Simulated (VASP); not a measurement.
Input of a VASP 6.6.1 run:

The input INCAR:

```
SYSTEM = CsLi15S8
ALGO = Normal
EDIFF = 1E-6
ENCUT = 520
GGA = PE
ISIF = 2
ISMEAR = -1
LASPH = .TRUE.
LCHARG = .FALSE.
LREAL = Auto
LWAVE = .FALSE.
NBANDS = 69
NELM = 60
PREC = Accurate
SIGMA = 0.01
```

The input KPOINTS:

```
k-points
0
G
  3 3 3
  0 0 0
```

The input POSCAR:

```
CsLi15S8
1.0
    0.0000000000      5.6703356858      5.6703356858
    5.6703356858      0.0000000000      5.6703356858
    5.6703356858      5.6703356858      0.0000000000
Cs Li S
1 15 8
Direct
    0.3750000000      0.3750000000      0.3750000000
    0.3789901594      0.3789901594      0.8710098406
    0.3789901594      0.8710098406      0.3789901594
    0.3789901594      0.8710098406      0.8710098406
    0.8710098406      0.3789901594      0.3789901594
    0.8710098406      0.3789901594      0.8710098406
    0.8710098406      0.8710098406      0.3789901594
    0.8750000000      0.8750000000      0.8750000000
    0.1250000000      0.1250000000      0.1250000000
    0.1162449297      0.1162449297      0.6337550703
    0.1162449297      0.6337550703      0.1162449297
    0.1162449297      0.6337550703      0.6337550703
    0.6337550703      0.1162449297      0.1162449297
    0.6337550703      0.1162449297      0.6337550703
    0.6337550703      0.6337550703      0.1162449297
    0.6250000000      0.6250000000      0.6250000000
    0.0004951430      0.0004951430      0.0004951430
    0.0004951430      0.0004951430      0.4985145710
    0.0004951430      0.4985145710      0.0004951430
   -0.0491853723      0.5163951241      0.5163951241
    0.4985145710      0.0004951430      0.0004951430
    0.5163951241     -0.0491853723      0.5163951241
    0.5163951241      0.5163951241     -0.0491853723
    0.5163951241      0.5163951241      0.5163951241
```

Potentials or basis: VASP PAW PBE potentials, release 64 (Cs_sv, Li_sv, S).

Launch:

```sh
$ cat potpaw_PBE.64/Cs_sv/POTCAR potpaw_PBE.64/Li_sv/POTCAR potpaw_PBE.64/S/POTCAR > POTCAR
$ mpirun -np 1 vasp_std > vasp.out
```

Problem. Estimate the largest force.

Solution. 0.018 eV/Å.

Problem. Estimate the band gap on the k mesh.

Solution. 2.81 eV, indirect (least direct gap 3.27 eV).

Forces on the atoms (eV/Å):
```
Cs   0.000  0.000  0.000
Li   0.000  0.000 -0.003
Li   0.000 -0.003  0.000
Li   0.003  0.000  0.000
Li  -0.003  0.000  0.000
Li   0.000  0.003  0.000
Li   0.000  0.000  0.003
Li   0.000  0.000  0.000
Li   0.000  0.000  0.000
Li   0.000  0.000 -0.004
Li   0.000 -0.004  0.000
Li   0.004  0.000  0.000
Li  -0.004  0.000  0.000
Li   0.000  0.004  0.000
Li   0.000  0.000  0.004
Li   0.000  0.000  0.000
S   -0.001 -0.001 -0.001
S    0.001  0.001 -0.001
S    0.001 -0.001  0.001
S    0.010 -0.010 -0.010
S   -0.001  0.001  0.001
S   -0.010  0.010 -0.010
S   -0.010 -0.010  0.010
S    0.010  0.010  0.010
```

Caveat: spin-orbit coupling is left out, which moves the levels of the heavy elements. Expect the measured gap to be larger: semilocal functionals such as PBE lack the derivative discontinuity.

The PBE single point behind this (24 atoms in its input) took 2.2 min of wall time on one MPI rank of Intel Xeon Platinum 8488C (Sapphire Rapids). The host was shared, so the time is rough.
